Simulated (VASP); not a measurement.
## HfS₂ (1T layered): computed properties

Calculation: r2SCAN meta-GGA, VASP's PBE PAW potentials (set 64) (plane waves; VASP).

| Item | Result |
|---|---|
| space group | P-3m1 (164) |
| cell | a = 3.640 Å, b = 3.640 Å, c = 6.098 Å, α = 90.00°, β = 90.00°, γ = 120.00° |
| volume per atom | 23.33 Å³/atom |
| band gap (over mesh and band path) | 1.55 eV |
| smallest direct gap (over mesh and band path) | 2.33 eV |
| band-edge character without spin-orbit coupling | indirect, K-Γ at 0.80 to L |
| band gap with spin-orbit coupling | 1.50 eV |
| density | 5.76 g/cm³ |

HfS₂ is taken in the trigonal space group P-3m1 (No. 164), the CdI2 type structure, Pearson symbol hP3. Lattice parameters: a = b = 3.6403 Å, c = 6.0985 Å, α = β = 90.00°, γ = 120.00°. Hf on 1a is coordinated by 6 S at 2.541 Å (octahedral). S on 2d is coordinated by 3 Hf at 2.541 Å (trigonal pyramidal). (Neighbours: up to the widest gap in distance over summed covalent radii, below 1.35, at either atom; cation-cation and far metal-metal contacts left out.)

Measured: gap 1.80 eV (computed value off by -0.25 eV), as given by Miłosz Rybak et al., Nanomaterials (2022), arXiv:2210.12074; a 3.635 Å (computed value off by +0.1 %), as given by Torbjörn Björkman, The Journal of Chemical Physics (2014), arXiv:1406.2436; c 5.830 Å (computed value off by +4.6 %), as given by Torbjörn Björkman, The Journal of Chemical Physics (2014), arXiv:1406.2436 [zero-point anharmonic expansion removed (computed with revB86b-DF2); no thermal correction]. The calculation is for a static lattice, while the measured a holds thermal and zero-point effects, which are part of the difference.  The path is coarsely sampled, so an indirect gap can come out somewhat too large. Unless said otherwise, spin-orbit coupling is left out, though it shifts the bands of the heavy elements here.

The compound is HfS2 in the 1T layered structure. It was relaxed first. Symmetry was kept, so distortions that lower it aren't found.
